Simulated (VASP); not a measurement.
# Si (I4_1/amd) in VASP: further runs, part 2 of 2

VASP 6.6.1. Earlier steps stand in the parts before.

## (5) Single point, PBE (volume 22.910 Å^3 an atom, c/a of the conventional cell 0.9643)

INCAR reads:

```
PREC = Accurate
ENCUT = 520
EDIFF = 1E-6
ISMEAR = 0
SIGMA = 0.05
LREAL = False
LASPH = True
NELM = 80
ALGO = Normal
ISIF = 2
LWAVE = False
LCHARG = False
GGA = PE
NBANDS = 11
```

KPOINTS reads:

```
regular mesh
0
Gamma
  10 10 10
```

POSCAR reads:

```
Si
1.0
    0.0000000000      2.8747779658      2.7721483924
    2.8747779658      0.0000000000      2.7721483924
    2.8747779658      2.8747779658      0.0000000000
Si
2
Direct
    0.5000000000      0.5000000000      0.5000000000
    0.7500000000      0.7500000000      0.7500000000
```

Potentials or basis: VASP PAW PBE potentials, release 64 (Si).

The run is started by

```console
$ cat potpaw_PBE.64/Si/POTCAR > POTCAR
$ mpirun -np 1 vasp_std > vasp.out
```

OUTCAR:

```text
PREC = Accurate
   ENCUT = 520
   EDIFF = 1E-6
   ISMEAR = 0
   LREAL = False
   LASPH = True
   NELM = 80
   ISIF = 2
   GGA = PE

 ion  position               nearest neighbor table
   1  0.500  0.500  0.500-   2 2.46   2 2.46   2 2.46   2 2.46
   2  0.750  0.750  0.750-   1 2.46   1 2.46   1 2.46   1 2.46

  LATTYP: Found a body centered tetragonal cell.
 ALAT       =     4.0655499880
 C/A-ratio  =     1.3637261382

  Lattice vectors:

 A1 = (   0.0000000000,  -2.8747779658,  -2.7721483924)
[... 524 lines left out ...]

------------------------ aborting loop because EDIFF is reached ----------------------------------------

  FORCE on cell =-STRESS in cart. coord.  units (eV):
  Direction    XX          YY          ZZ          XY          YZ          ZX
  --------------------------------------------------------------------------------------
  -------------------------------------------------------------------------------------
  Total       -2.5615025     -2.5615025     -1.6523564      0.0000000      0.0000000      0.0000000
  in kB      -89.5674640    -89.5674640    -57.7775625      0.0000000      0.0000000      0.0000000
  external PRESSURE =     -78.9708302 kB  Pullay stress =       0.0000000 kB

 VOLUME and BASIS-vectors are now :
 -----------------------------------------------------------------------------
  energy-cutoff  :      520.00
  volume of cell :       45.82
      direct lattice vectors                 reciprocal lattice vectors
     0.000000000  2.874777966  2.772148392    -0.173926476  0.173926476  0.180365525
     2.874777966  0.000000000  2.772148392     0.173926476 -0.173926476  0.180365525
     2.874777966  2.874777966  0.000000000     0.173926476  0.173926476 -0.180365525

 POSITION                                       TOTAL-FORCE (eV/Angst)
 -----------------------------------------------------------------------------------
      2.87478      2.87478      2.77215        -0.000000      0.000000      0.000000
      4.31217      4.31217      4.15822         0.000000     -0.000000      0.000000
 -----------------------------------------------------------------------------------
    total drift:                                0.000000     -0.000000     -0.000000

  FREE ENERGIE OF THE ION-ELECTRON SYSTEM (eV)
  ---------------------------------------------------
  free  energy   TOTEN  =       -10.7036041256 eV

  energy  without entropy=      -10.7036041256  energy(sigma->0) =      -10.70360413
```

OSZICAR:

```text
N       E                     dE             d eps       ncg     rms          rms(c)
DAV:   1     0.844552157222E+01    0.84455E+01   -0.32353E+03  2244   0.584E+02
DAV:   2    -0.102206319040E+02   -0.18666E+02   -0.17947E+02  3013   0.829E+01
DAV:   3    -0.108109097252E+02   -0.59028E+00   -0.58880E+00  2900   0.133E+01
DAV:   4    -0.108159609539E+02   -0.50512E-02   -0.50505E-02  2732   0.155E+00
DAV:   5    -0.108160179801E+02   -0.57026E-04   -0.57025E-04  2878   0.151E-01    0.408E+00
DAV:   6    -0.107406763393E+02    0.75342E-01   -0.37229E-02  2607   0.806E-01    0.246E+00
DAV:   7    -0.107019749642E+02    0.38701E-01   -0.82093E-02  2577   0.130E+00    0.139E-01
DAV:   8    -0.107033473291E+02   -0.13724E-02   -0.43876E-03  2582   0.342E-01    0.708E-02
DAV:   9    -0.107035853371E+02   -0.23801E-03   -0.25823E-04  2731   0.919E-02    0.463E-02
DAV:  10    -0.107036027922E+02   -0.17455E-04   -0.16091E-05  2724   0.236E-02    0.365E-03
DAV:  11    -0.107036040006E+02   -0.12084E-05   -0.18304E-06  2720   0.691E-03    0.290E-03
DAV:  12    -0.107036041256E+02   -0.12501E-06   -0.46279E-07  2379   0.414E-03
   1 F= -.10703604E+02 E0= -.10703604E+02  d E =-.578437E-12
```

Run time: 71 s. Hardware: 1 thread of Intel Xeon 8259CL, shared host; peak memory 0.18 GiB.

What came out:

```yaml
Free_energy: -10.7036 eV
Pressure: -7.9 GPa
Band_gap_on_the_k_mesh: 0.43 eV, indirect (least direct gap 1.72 eV)
```

Levels at points of the mesh, in eV from the valence-band top:
| k point | band 1 | band 2 | band 3 | band 4 | band 5 | band 6 | band 7 | band 8 |
| --- | --- | --- | --- | --- | --- | --- | --- | --- |
| (0.00, 0.00, 0.00) | -11.24 | -0.23 | -0.23 | 0.00 | 1.72 | 2.26 | 2.40 | 2.40 |
| (0.50, 0.00, 0.00) | -9.23 | -6.55 | -1.38 | -1.09 | 0.89 | 3.11 | 3.36 | 7.38 |
| (0.50, 0.50, 0.00) | -7.45 | -7.45 | -2.82 | -2.82 | 0.62 | 0.62 | 8.83 | 8.83 |
| (0.50, 0.00, 0.50) | -7.62 | -7.62 | -2.58 | -2.58 | 0.88 | 0.88 | 8.74 | 8.74 |

 A k mesh can miss the band edges.

## (6) Single point, PBE (volume 22.910 Å^3 an atom, c/a of the conventional cell 1.1154)

INCAR reads:

```
SYSTEM = Si
  ALGO = Normal
  EDIFF = 1E-6
  ENCUT = 520
  GGA = PE
  ISIF = 2
  ISMEAR = 0
  LASPH = .TRUE.
  LCHARG = .TRUE.
  LELF = .TRUE.
  LREAL = .FALSE.
  LVHAR = .TRUE.
  LWAVE = .FALSE.
  NBANDS = 11
  NELM = 60
  PREC = Accurate
  SIGMA = 0.05
```

KPOINTS reads:

```
k-points
0
G
  10 10 10
  0 0 0
```

POSCAR reads:

```
Si
1.0
    0.0000000000      2.7386181558      3.0546546910
    2.7386181558      0.0000000000      3.0546546910
    2.7386181558      2.7386181558      0.0000000000
Si
2
Direct
    0.5000000000      0.5000000000      0.5000000000
    0.7500000000      0.7500000000      0.7500000000
```

Potentials or basis: VASP PAW PBE potentials, release 64 (Si).

The run is started by

```console
$ cat potpaw_PBE.64/Si/POTCAR > POTCAR
$ mpirun -np 1 vasp_std > vasp.out
```

OUTCAR:

```text
SYSTEM = Si
   EDIFF = 1E-6
   ENCUT = 520
   GGA = PE
   ISIF = 2
   ISMEAR = 0
   LASPH = .TRUE.
   LREAL = .FALSE.
   NELM = 60
   PREC = Accurate

 ion  position               nearest neighbor table
   1  0.500  0.500  0.500-   2 2.47   2 2.47   2 2.47   2 2.47
   2  0.750  0.750  0.750-   1 2.47   1 2.47   1 2.47   1 2.47

  LATTYP: Found a body centered tetragonal cell.
 ALAT       =     3.8729909381
 C/A-ratio  =     1.5774138075

  Lattice vectors:

 A1 = (  -2.7386181558,   0.0000000000,   3.0546546910)
 A2 = (   2.7386181558,   0.0000000000,   3.0546546910)
 A3 = (   0.0000000000,   2.7386181558,  -3.0546546910)

Analysis of symmetry for initial positions (statically):
=====================================================================
 Subroutine PRICEL returns:
 Original cell was already a primitive cell.

 Routine SETGRP: Setting up the symmetry group for a
 body centered tetragonal supercell.

 Subroutine GETGRP returns: Found 16 space group operations
 (whereof  8 operations were pure point group operations)
 out of a pool of 16 trial point group operations.

The static configuration has the point symmetry D_2d.
 The point group associated with its full space group is D_4h.

[... 174 lines left out ...]
      5       6.2812      0.00000
      6       6.9696      0.00000
      7       6.9696      0.00000
      8       7.3780      0.00000
      9      11.2925      0.00000
     10      12.0168      0.00000
     11      13.1318      0.00000
[... 309 lines left out ...]
 k-point    24 :       0.4000    0.3000    0.0000
  band No.  band energies     occupation
      1      -4.7940      2.00000
      2      -1.1069      2.00000
      3       2.3830      2.00000
      4       2.9076      2.00000
      5       6.3454      0.00000
      6       7.3268      0.00000
      7      10.5857      0.00000
      8      11.1328      0.00000
      9      13.3648      0.00000
     10      14.9707      0.00000
     11      15.3731      0.00000

 [... further k-points ...]

------------------------ aborting loop because EDIFF is reached ----------------------------------------

  FORCE on cell =-STRESS in cart. coord.  units (eV):
  Direction    XX          YY          ZZ          XY          YZ          ZX
  --------------------------------------------------------------------------------------
  -------------------------------------------------------------------------------------
  Total       -1.1818502     -1.1818502     -4.4766761      0.0000000      0.0000000      0.0000000
  in kB      -41.3254828    -41.3254828   -156.5348961      0.0000000      0.0000000      0.0000000
  external PRESSURE =     -79.7286206 kB  Pullay stress =       0.0000000 kB

 VOLUME and BASIS-vectors are now :
 -----------------------------------------------------------------------------
  energy-cutoff  :      520.00
  volume of cell :       45.82
      direct lattice vectors                 reciprocal lattice vectors
     0.000000000  2.738618156  3.054654691    -0.182573828  0.182573828  0.163684623
     2.738618156  0.000000000  3.054654691     0.182573828 -0.182573828  0.163684623
     2.738618156  2.738618156  0.000000000     0.182573828  0.182573828 -0.163684623

 POSITION                                       TOTAL-FORCE (eV/Angst)
 -----------------------------------------------------------------------------------
      2.73862      2.73862      3.05465         0.000000     -0.000000      0.000000
      4.10793      4.10793      4.58198        -0.000000      0.000000     -0.000000
 -----------------------------------------------------------------------------------
    total drift:                               -0.000000     -0.000000     -0.000000

  FREE ENERGIE OF THE ION-ELECTRON SYSTEM (eV)
  ---------------------------------------------------
  free  energy   TOTEN  =       -10.5997554880 eV

  energy  without entropy=      -10.5997545470  energy(sigma->0) =      -10.59975502
```

It took 68 s on 1 thread of Intel Xeon 8259CL, shared host; peak memory 0.19 GiB.

What came out:

```
Free energy            : -10.5998 eV
Pressure               : -8.0 GPa
Band gap on the k mesh : 0.23 eV, indirect (least direct gap 1.36 eV)
```

Stress tensor (GPa, compression positive):
```
 -4.13   0.00   0.00
  0.00  -4.13   0.00
  0.00   0.00 -15.65
```

 A k mesh can miss the band edges.

## (7) The runs side by side

```tsv
cell	gap on the mesh (eV)	pressure (GPa)
a = 4.042, b = 4.042, c = 3.892 Å, angles 61.2, 61.2, 57.6°, 2 atoms	0.39	-6.8
a = 3.945, b = 3.945, c = 4.086 Å, angles 58.8, 58.8, 62.4°, 2 atoms	0.05	-6.8
a = 3.956, b = 3.956, c = 4.165 Å, angles 58.2, 58.2, 63.5°, 2 atoms	none	-8.1
a = 3.994, b = 3.994, c = 4.066 Å, angles 59.4, 59.4, 61.2°, 2 atoms	0.43	-7.9
a = 4.103, b = 4.103, c = 3.873 Å, angles 61.8, 61.8, 56.3°, 2 atoms	0.23	-8.0
```

Alike in all rows: task single point; level PBE; potentials or basis VASP PAW PBE potentials, release 64 (Si); no spin polarisation; k mesh 10 × 10 × 10; cutoff (eV) 520; smearing gaussian 0.05 eV.

Absolute energies hang on the potentials; compare differences alone.
